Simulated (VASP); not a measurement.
InPt3: electric field gradients with PBEsol

The system is InPt3.

```
CELL_PARAMETERS angstrom
3.98800 0.01994 0.01994
0.01994 3.98800 0.01994
0.01994 0.01994 3.98800
ATOMIC_POSITIONS crystal
In 0.00000 0.00000 0.00000
Pt 0.50000 0.50000 0.00000
Pt 0.00000 0.50000 0.50000
Pt 0.50000 0.00000 0.50000
```

This cell differs from its parent crystal: equal xy, yz and zx shear strains of +1 %.

* Program: VASP 6.6.1
* Task: electric field gradients
* Functional: PBEsol
* Potentials or basis: VASP PAW PBE potentials, release 64 (In_d, Pt)
* Cutoff: 520 eV
* k mesh: 10 × 10 × 10
* Occupations: fermi-dirac, width 0.05 eV
* Spin: no spin polarisation
* Dipole correction: no
* Further INCAR settings: ALGO = Normal; EDIFF = 1e-08; NBANDS = 30

The pressure is 0.8 GPa and the band gap on the k mesh is zero (an odd number of electrons rules out a gap without spin polarisation). The largest electric field gradient by atom is In +14.3; Pt -93.7 V/Å².

Stress tensor (GPa, compression positive):
```
 0.82 -0.99 -0.99
-0.99  0.82 -0.99
-0.99 -0.99  0.82
```

Levels at points of the mesh, in eV from the Fermi level:
| k point | band 19 | band 20 | band 21 | band 22 | band 23 | band 24 | band 25 | band 26 |
| --- | --- | --- | --- | --- | --- | --- | --- | --- |
| (0.00, 0.00, 0.00) | 0.27 | 0.27 | 0.31 | 0.52 | 0.52 | 0.52 | 5.73 | 7.08 |
| (0.50, 0.00, 0.00) | -1.99 | -1.90 | -0.72 | 0.52 | 4.06 | 5.77 | 5.85 | 6.29 |
| (0.50, 0.50, 0.00) | -1.78 | -1.61 | -1.54 | -0.52 | 1.43 | 1.60 | 7.21 | 8.91 |
| (0.50, 0.50, 0.50) | -1.51 | -1.51 | -0.35 | 0.05 | 0.05 | 0.15 | 3.22 | 4.12 |

Electric field gradients, principal values (V/Å²):
```tsv
atom	least	middle	greatest (by size)
1 In	-7.153	-7.153	14.305
2 Pt	41.699	51.982	-93.681
3 Pt	41.699	51.982	-93.681
4 Pt	41.699	51.982	-93.681
```

Wall time 4.3 min on 1 thread of Intel Xeon 8259CL (shared host), peak memory 0.32 GiB.

Caveat: the cell differs from its parent crystal (equal xy, yz and zx shear strains of +1 %); without QUAD_EFG the Cq values of the log hold for a quadrupole moment of 1 mb, not for the nuclei; the PAW data sets were made with another functional, which shifts forces and pressure a little; spin-orbit coupling is left out, which moves the levels of the heavy elements.
